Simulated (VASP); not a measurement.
# CaMg (Pm-3m) in VASP: further runs

Runs on CaMg. Level: r2SCAN. Tasks: single point.

Everything below comes from runs of VASP 6.6.1. Logs are shortened: lines on timing, memory, paths and dates and some standing lists are left out, and cuts for length are marked.

## Step 1: The cell of the first run

Symmetry: Pm-3m, No. 221, cubic system. Conventional cell: a = 3.211 Å, b = 3.211 Å, c = 3.211 Å, α = 90.00°, β = 90.00°, γ = 90.00°. Within 3.7 Å of Ca (site symmetry m-3m) lie 8 Mg at 2.78 Å and 6 Ca at 3.21 Å. Within 3.7 Å of Mg (site symmetry m-3m) lie 8 Ca at 2.78 Å and 6 Mg at 3.21 Å.

## Step 2: Single point, r2SCAN

POSCAR reads:

```
CaMg
1.0
    3.2114579634      0.0000000000      0.0000000000
    0.0000000000      3.2114579634      0.0000000000
    0.0000000000      0.0000000000      3.2114579634
Ca Mg
1 1
Direct
    0.0000000000      0.0000000000      0.0000000000
    0.5000000000      0.5000000000      0.5000000000
```

INCAR.step1 reads:

```
PREC     = Accurate       # precision mode
ENCUT    = 520            # plane-wave cutoff, eV
ISMEAR   = 0              # smearing method
SIGMA    = 0.1            # smearing width, eV
LREAL    = False          # projectors in reciprocal space
LASPH    = True           # aspherical terms in the spheres
NELM     = 80             # most SCF steps
NBANDS   = 13             # bands
GGA      = PE             # functional
ALGO     = Normal         # electronic algorithm
EDIFF    = 1E-4           # SCF threshold, eV
LWAVE    = True           # write WAVECAR
LCHARG   = False          # write CHGCAR
```

INCAR.step2 reads:

```
PREC     = Accurate       # precision mode
ENCUT    = 520            # plane-wave cutoff, eV
EDIFF    = 1E-6           # SCF threshold, eV
ISMEAR   = 0              # smearing method
SIGMA    = 0.1            # smearing width, eV
LREAL    = False          # projectors in reciprocal space
LASPH    = True           # aspherical terms in the spheres
NELM     = 80             # most SCF steps
ALGO     = Normal         # electronic algorithm
ISIF     = 2              # what is computed and relaxed
LWAVE    = False          # write WAVECAR
LCHARG   = False          # write CHGCAR
METAGGA  = R2SCAN         # meta-GGA
LMIXTAU  = True         
NBANDS   = 13             # bands
ISTART   = 1
```

KPOINTS reads:

```
Automatic mesh
0
Gamma
  12 12 12
```

Potentials or basis: VASP PAW PBE potentials, release 64 (Ca_sv, Mg).

Launch:

```sh
> cat potpaw_PBE.64/Ca_sv/POTCAR potpaw_PBE.64/Mg/POTCAR > POTCAR
> cp INCAR.step1 INCAR
> mpirun -np 1 vasp_std > vasp.out
> cp INCAR.step2 INCAR
> mpirun -np 1 vasp_std > vasp.out
```

OUTCAR:

```text
PREC = Accurate
   ENCUT = 520
   EDIFF = 1E-6
   ISMEAR = 0
   LREAL = False
   LASPH = True
   NELM = 80
   ISIF = 2
   METAGGA = R2SCAN
   ISTART = 1

 ion  position               nearest neighbor table
   1  0.000  0.000  0.000-   2 2.78   2 2.78   2 2.78   2 2.78   2 2.78   2 2.78   2 2.78   2 2.78

   2  0.500  0.500  0.500-   1 2.78   1 2.78   1 2.78   1 2.78   1 2.78   1 2.78   1 2.78   1 2.78

  LATTYP: Found a simple cubic cell.
 ALAT       =     3.2114579634

  Lattice vectors:

 A1 = (   3.2114579634,   0.0000000000,   0.0000000000)
 A2 = (   0.0000000000,   3.2114579634,   0.0000000000)
 A3 = (   0.0000000000,   0.0000000000,   3.2114579634)

Analysis of symmetry for initial positions (statically):
=====================================================================
 Subroutine PRICEL returns:
 Original cell was already a primitive cell.

 Routine SETGRP: Setting up the symmetry group for a
 simple cubic supercell.

 Subroutine GETGRP returns: Found 48 space group operations
 (whereof 48 operations were pure point group operations)
 out of a pool of 48 trial point group operations.

The static configuration has the point symmetry O_h .

Analysis of symmetry for dynamics (positions and initial velocities):
=====================================================================
 Subroutine PRICEL returns:
 Original cell was already a primitive cell.

 Routine SETGRP: Setting up the symmetry group for a
 simple cubic supercell.

 Subroutine GETGRP returns: Found 48 space group operations
 (whereof 48 operations were pure point group operations)
 out of a pool of 48 trial point group operations.

The dynamic configuration has the point symmetry O_h .

 Subroutine INISYM returns: Found 48 space group operations
 (whereof 48 operations are pure point group operations),
 and found     1 'primitive' translations

----------------------------------------------------------------------------------------

                                     Primitive cell

  volume of cell :      33.1213

  direct lattice vectors                    reciprocal lattice vectors
     3.211457963  0.000000000  0.000000000     0.311385050  0.000000000  0.000000000
     0.000000000  3.211457963  0.000000000     0.000000000  0.311385050  0.000000000
     0.000000000  0.000000000  3.211457963     0.000000000  0.000000000  0.311385050

  length of vectors
     3.211457963  3.211457963  3.211457963     0.311385050  0.311385050  0.311385050

  position of ions in fractional coordinates (direct lattice)
     0.000000000  0.000000000  0.000000000
     0.500000000  0.500000000  0.500000000

  ion indices of the primitive-cell ions
   primitive index   ion index
                 1           1
                 2           2

----------------------------------------------------------------------------------------

 KPOINTS: Automatic mesh

Automatic generation of k-mesh.
 Grid dimensions read from file:
 generate k-points for:   12   12   12

 Generating k-lattice:

  Cartesian coordinates                     Fractional coordinates (reciprocal lattice)
     0.025948754  0.000000000  0.000000000     0.083333333  0.000000000  0.000000000
     0.000000000  0.025948754  0.000000000     0.000000000  0.083333333  0.000000000
     0.000000000  0.000000000  0.025948754     0.000000000  0.000000000  0.083333333

  Length of vectors
     0.025948754  0.025948754  0.025948754

  Shift w.r.t. Gamma in fractional coordinates (k-lattice)
     0.000000000  0.000000000  0.000000000

 Subroutine IBZKPT returns following result:
 ===========================================

 Found     84 irreducible k-points:

 Following reciprocal coordinates:
            Coordinates               Weight
  0.000000  0.000000  0.000000      1.000000
  0.083333  0.000000  0.000000      6.000000
  0.166667  0.000000  0.000000      6.000000
  0.250000  0.000000  0.000000      6.000000
  0.333333  0.000000  0.000000      6.000000
  0.416667  0.000000  0.000000      6.000000
[... 16 lines left out ...]
  0.333333  0.333333  0.000000     12.000000
  0.416667  0.333333  0.000000     24.000000
 [... further k-points ...]
   k-points           NKPTS =     84   k-points in BZ     NKDIM =     84   number of bands    NBANDS=     13
   number of dos      NEDOS =    301   number of ions     NIONS =      2
   total plane-waves  NPLWV =  13824
   dimension x,y,z NGX =    24 NGY =   24 NGZ =   24
   dimension x,y,z NGXF=    48 NGYF=   48 NGZF=   48
   ions per type =               1   1
   NGX,Y,Z   is equivalent  to a cutoff of  12.42, 12.42, 12.42 a.u.
   NGXF,Y,Z  is equivalent  to a cutoff of  24.85, 24.85, 24.85 a.u.
 SYSTEM =  unknown system
   PREC   = accura    normal or accurate (medium, high low for compatibility)
   ISTART =      1    job   : 0-new  1-cont  2-samecut
   ICHARG =      0    charge: 1-file 2-atom 10-const
   ISPIN  =      1    spin polarized calculation?
   LNONCOLLINEAR =      F non collinear calculations
   LSORBIT =      F    spin-orbit coupling
   LASPH  =      T    aspherical Exc in radial PAW
   ENCUT  =  520.0 eV  38.22 Ry    6.18 a.u.   5.97  5.97  5.97*2*pi/ulx,y,z
   NELM   =     80;   NELMIN=  2; NELMDL=  0     # of ELM steps
   EDIFF  = 0.1E-05   stopping-criterion for ELM
   LREAL  =      F    real-space projection
   EDIFFG = 0.1E-04   stopping-criterion for IOM
   NSW    =      0    number of steps for IOM
   IBRION =     -1    ionic relax: 0-MD 1-quasi-New 2-CG
   NFREE  =      0    steps in history (QN), initial steepest desc. (CG)
   ISIF   =      2    stress and relaxation
   ISYM   =      2    0-nonsym 1-usesym 2-fastsym
   POTIM  = 0.5000    time-step for ionic-motion
   TEBEG  =    0.0;   TEEND  =   0.0 temperature during run
   PSTRESS=    0.0 pullay stress
   NELECT =      12.0000    total number of electrons
   NUPDOWN=      -1.0000    fix difference up-down
   EMIN   =  10.00;   EMAX   =-10.00  energy-range for DOS
   EFERMI =   0.00;   METHOD = LEGACY
   ISMEAR =     0;   SIGMA  =   0.10  broadening in eV -4-tet -1-fermi 0-gaus
   EFERMI_NEDOS =   21; number of points for ismear=-14 and -15
   IALGO  =     38    algorithm
   IMIX   =      4    mixing-type and parameters
     AMIX     =   0.40;   BMIX     =  1.00
     AMIX_MAG =   1.60;   BMIX_MAG =  1.00
  volume/ion in A,a.u.               =      16.56       111.76
  Fermi-wavevector in a.u.,A,eV,Ry     =   1.167077  2.205457 18.532084  1.362070
  Thomas-Fermi vector in A             =   2.303582
   LORBIT       =      0    0 simple, 1 ext, 2 COOP (PROOUT), +10 PAW based schemes
   METAGGA = R2SCAN    functional components
   LHFCALC =     F    Hartree Fock is set to
   AEXX    =    0.0000 exact exchange contribution
   IVDW    =     0    specifies the selected vdW correction
   LEPSILON=     F    determine dielectric tensor
   LRPA    =     F    only Hartree local field effects (RPA)
 non-spin polarized calculation
 Gauss-broadening in eV      SIGMA  =   0.10
  energy-cutoff  :      520.00
  volume of cell :       33.12
 maximum number of plane-waves:       912
 NGX is ok and might be reduce to    24
   NGX = 11   NGY = 11   NGZ = 11

 number of electron      11.9999996 magnetization

 Free energy of the ion-electron system (eV)
  ---------------------------------------------------
  ext. energy  EPLUGINS =         0.00000000
  ---------------------------------------------------
  free energy    TOTEN  =        -8.43373457 eV

  energy without entropy =       -8.42948448  energy(sigma->0) =       -8.43160953

 E-fermi :   5.7771     XC(G=0): -11.1251

 val. band max:        5.7280223643   @ k =   0.5000   0.5000   0.1667
 cond. band min:       5.8055637590   @ k =   0.5000   0.4167   0.1667
 fundamental gap:      0.0775413947
 Fermi energy:         5.7771036348

 k-point     1 :       0.0000    0.0000    0.0000
  band No.  band energies     occupation
      1     -36.1260      2.00000
      2     -16.1630      2.00000
      3     -16.1630      2.00000
      4     -16.1630      2.00000
      5      -1.1697      2.00000
      6       6.1109      0.00000
      7       6.1109      0.00000
      8      11.8184      0.00000
      9      11.8184      0.00000
     10      11.8184      0.00000
     11      13.5573      0.00000
     12      13.5573      0.00000
     13      13.5573      0.00000

 k-point     2 :       0.0833    0.0000    0.0000
  band No.  band energies     occupation
      1     -36.1215      2.00000
      2     -16.2098      2.00000
      3     -16.1590      2.00000
      4     -16.1590      2.00000
      5      -1.0332      2.00000
      6       6.0917      0.00001
      7       6.1870      0.00000
      8      11.4013      0.00000
      9      11.4013      0.00000
     10      11.8444      0.00000
     11      13.2629      0.00000
     12      14.0101      0.00000
     13      14.0101      0.00000

 k-point     3 :       0.1667    0.0000    0.0000
  band No.  band energies     occupation
      1     -36.1091      2.00000
      2     -16.3356      2.00000
      3     -16.1480      2.00000
      4     -16.1480      2.00000
      5      -0.6370      2.00000
      6       5.9574      0.01078
      7       6.4088      0.00000
      8      10.6771      0.00000
      9      10.6771      0.00000
     10      11.9168      0.00000
     11      12.7747      0.00000
     12      14.8466      0.00000
     13      14.8466      0.00000
[... 305 lines left out ...]
 k-point    23 :       0.3333    0.3333    0.0000
  band No.  band energies     occupation
      1     -36.0271      2.00000
      2     -16.5942      2.00000
      3     -16.5640      2.00000
      4     -16.0720      2.00000
      5       2.1859      2.00000
      6       5.2240      2.00000
      7       6.3069      0.00000
      8       8.3653      0.00000
      9       9.7872      0.00000
     10      10.1280      0.00000
     11      13.1852      0.00000
     12      14.6494      0.00000
     13      16.4662      0.00000

 k-point    24 :       0.4167    0.3333    0.0000
  band No.  band energies     occupation
      1     -36.0153      2.00000
      2     -16.6868      2.00000
      3     -16.5573      2.00000
      4     -16.0608      2.00000
      5       2.6821      2.00000
      6       4.8469      2.00000
      7       6.5239      0.00000
      8       8.0266      0.00000
      9       9.5927      0.00000
     10      10.1007      0.00000
     11      13.3028      0.00000
     12      14.9458      0.00000
     13      16.5345      0.00000

 [... further k-points ...]

------------------------ aborting loop because EDIFF is reached ----------------------------------------

  FORCE on cell =-STRESS in cart. coord.  units (eV):
  Direction    XX          YY          ZZ          XY          YZ          ZX
  --------------------------------------------------------------------------------------
  -------------------------------------------------------------------------------------
  Total       10.4003055     10.4003055     10.4003055      0.0000000      0.0000000     -0.0000000
  in kB      503.0949470    503.0949470    503.0949470      0.0000000      0.0000000     -0.0000000
  external PRESSURE =     503.0949470 kB  Pullay stress =       0.0000000 kB

 VOLUME and BASIS-vectors are now :
 -----------------------------------------------------------------------------
  energy-cutoff  :      520.00
  volume of cell :       33.12
      direct lattice vectors                 reciprocal lattice vectors
     3.211457963  0.000000000  0.000000000     0.311385050  0.000000000  0.000000000
     0.000000000  3.211457963  0.000000000     0.000000000  0.311385050  0.000000000
     0.000000000  0.000000000  3.211457963     0.000000000  0.000000000  0.311385050

 POSITION                                       TOTAL-FORCE (eV/Angst)
 -----------------------------------------------------------------------------------
      0.00000      0.00000      0.00000         0.000000      0.000000      0.000000
      1.60573      1.60573      1.60573         0.000000      0.000000      0.000000
 -----------------------------------------------------------------------------------
    total drift:                                0.000000      0.000000      0.000000

  FREE ENERGIE OF THE ION-ELECTRON SYSTEM (eV)
  ---------------------------------------------------
  free  energy   TOTEN  =        -8.4337345695 eV

  energy  without entropy=       -8.4294844846  energy(sigma->0) =       -8.43160953
```

Run time: 51 s. Hardware: 1 thread of AMD EPYC 9R45 (Zen 5), shared host; peak memory 0.15 GiB.

Results:

```yaml
Free_energy: -8.4337 eV
Pressure: 50.3 GPa
Band_gap_on_the_k_mesh: zero (bands 6 and 7 overlap by 1.93 eV)
```

Levels at points of the mesh, in eV from the Fermi level:
| k point | band 4 | band 5 | band 6 | band 7 | band 8 | band 9 |
| --- | --- | --- | --- | --- | --- | --- |
| (0.00, 0.00, 0.00) | -21.94 | -6.95 | 0.33 | 0.33 | 6.04 | 6.04 |
| (0.50, 0.00, 0.00) | -21.88 | -3.15 | -2.88 | 1.92 | 3.26 | 3.26 |
| (0.50, 0.50, 0.00) | -21.82 | -2.89 | 0.57 | 0.57 | 0.71 | 3.89 |
| (0.50, 0.50, 0.50) | -22.37 | -1.34 | -1.34 | -1.34 | 5.24 | 5.62 |

Caveat: the cell stands under pressure; the PAW data sets were made with another functional, which shifts forces and pressure a little.

## Step 3: Single point, r2SCAN

This run uses another cell than the first one, of 27.74 Å³/atom.

POSCAR reads:

```
CaMg
1.0
    3.8141018448      0.0000000000      0.0000000000
    0.0000000000      3.8141018448      0.0000000000
    0.0000000000      0.0000000000      3.8141018448
Ca Mg
1 1
Direct
    0.0000000000      0.0000000000      0.0000000000
    0.5000000000      0.5000000000      0.5000000000
```

INCAR.step1 reads:

```
  PREC = Accurate
  ENCUT = 520
  ISMEAR = 0
  SIGMA = 0.1
  LREAL = False
  LASPH = True
  NELM = 100
  NBANDS = 13
  GGA = PE
  ALGO = Normal
  EDIFF = 1E-4
  LWAVE = True
  LCHARG = False
```

INCAR.step2 reads:

```
  PREC = Accurate
  ENCUT = 520
  EDIFF = 1E-6
  ISMEAR = 0
  SIGMA = 0.1
  LREAL = False
  LASPH = True
  NELM = 100
  ALGO = Normal
  ISIF = 2
  LWAVE = False
  LCHARG = False
  METAGGA = R2SCAN
  LMIXTAU = True
  NBANDS = 13
  ISTART = 1
```

KPOINTS reads:

```
Automatic mesh
0
Gamma
  10 10 10
```

Potentials or basis: VASP PAW PBE potentials, release 64 (Ca_sv, Mg).

Launch:

```sh
> cat potpaw_PBE.64/Ca_sv/POTCAR potpaw_PBE.64/Mg/POTCAR > POTCAR
> cp INCAR.step1 INCAR
> mpirun -np 1 vasp_std > vasp.out
> cp INCAR.step2 INCAR
> mpirun -np 1 vasp_std > vasp.out
```

Run time: 50 s. Hardware: 1 thread of AMD EPYC 9R45 (Zen 5), shared host; peak memory 0.16 GiB.

It converged, with:

- Free energy: -11.2572 eV
- Pressure: 4.0 GPa
- Band gap on the k mesh: zero (bands 6 and 7 overlap by 1.57 eV)

Levels at points of the mesh, in eV from the Fermi level:
```tsv
k point	band 2	band 3	band 4	band 5	band 6	band 7	band 8	band 9	band 10	band 11
(0.00, 0.00, 0.00)	-23.00	-23.00	-23.00	-5.71	1.18	1.18	4.64	4.64	4.64	4.80
(0.50, 0.00, 0.00)	-23.12	-22.99	-22.99	-3.15	-2.65	2.16	2.78	2.78	4.86	5.55
(0.50, 0.50, 0.00)	-23.10	-23.10	-22.98	-1.96	-0.32	-0.32	0.59	3.43	3.43	5.55
(0.50, 0.50, 0.50)	-23.09	-23.09	-23.09	-0.39	-0.39	-0.39	2.26	3.23	3.23	3.23
```

Caveat: the cell stands under pressure; the PAW data sets were made with another functional, which shifts forces and pressure a little.

## Step 4: Single point, r2SCAN

This run uses another cell than the first one, of 13.51 Å³/atom.

POSCAR reads:

```
CaMg
1.0
    3.0010980494      0.0000000000      0.0000000000
    0.0000000000      3.0010980494      0.0000000000
    0.0000000000      0.0000000000      3.0010980494
Ca Mg
1 1
Direct
    0.0000000000      0.0000000000      0.0000000000
    0.5000000000      0.5000000000      0.5000000000
```

INCAR.step1 reads:

```
ALGO = Normal
EDIFF = 1E-4
ENCUT = 520
GGA = PE
ISMEAR = 0
LASPH = True
LCHARG = False
LREAL = False
LWAVE = True
NBANDS = 13
NELM = 80
PREC = Accurate
SIGMA = 0.1
```

INCAR.step2 reads:

```
ALGO = Normal
EDIFF = 1E-6
ENCUT = 520
ISIF = 2
ISMEAR = 0
ISTART = 1
LASPH = True
LCHARG = True
LELF = True
LMIXTAU = True
LREAL = False
LVHAR = True
LWAVE = False
METAGGA = R2SCAN
NBANDS = 13
NELM = 80
PREC = Accurate
SIGMA = 0.1
```

KPOINTS reads:

```
k-points
0
Gamma
  14 14 14
```

Launch:

```sh
> cat potpaw_PBE.64/Ca_sv/POTCAR potpaw_PBE.64/Mg/POTCAR > POTCAR
> cp INCAR.step1 INCAR
> mpirun -np 1 vasp_std > vasp.out
> cp INCAR.step2 INCAR
> mpirun -np 1 vasp_std > vasp.out
```

Wall time 67 s (1 thread of AMD EPYC 9R45 (Zen 5), shared host); peak memory 0.15 GiB.

It converged, with:

- Free energy: -5.8249 eV
- Pressure: 90.6 GPa
- Band gap on the k mesh: zero (bands 6 and 7 overlap by 2.76 eV)

Levels at points of the mesh, in eV from the Fermi level:
```
           k point  band 4  band 5  band 6  band 7  band 8  band 9
(0.00, 0.00, 0.00)  -21.59   -7.09   -0.22   -0.22    6.67    6.67
(0.50, 0.00, 0.00)  -21.48   -3.10   -2.14    1.67    3.47    3.47
(0.50, 0.50, 0.00)  -21.37   -3.38    0.76    1.50    1.50    4.03
(0.50, 0.50, 0.50)  -22.34   -1.79   -1.79   -1.79    7.00    7.25
```

Caveat: the cell stands under pressure; the PAW data sets were made with another functional, which shifts forces and pressure a little.

## Step 5: The runs side by side

| cell | k mesh | gap on the mesh (eV) | pressure (GPa) |
| --- | --- | --- | --- |
| a = 3.211 Å, 2 atoms | 12 × 12 × 12 | none | 50.3 |
| a = 3.814 Å, 2 atoms | 10 × 10 × 10 | none | 4.0 |
| a = 3.001 Å, 2 atoms | 14 × 14 × 14 | none | 90.6 |

Alike in all rows: task single point; level r2SCAN; potentials or basis VASP PAW PBE potentials, release 64 (Ca_sv, Mg); no spin polarisation; cutoff (eV) 520; smearing gaussian 0.1 eV.

Caveats: the cell stands under pressure; the PAW data sets were made with another functional, which shifts forces and pressure a little.

Total energies depend on the potentials used, so only differences within one code and one set of settings carry meaning.

The gap in the log of VASP goes by the Fermi energy; the results here count the filled bands.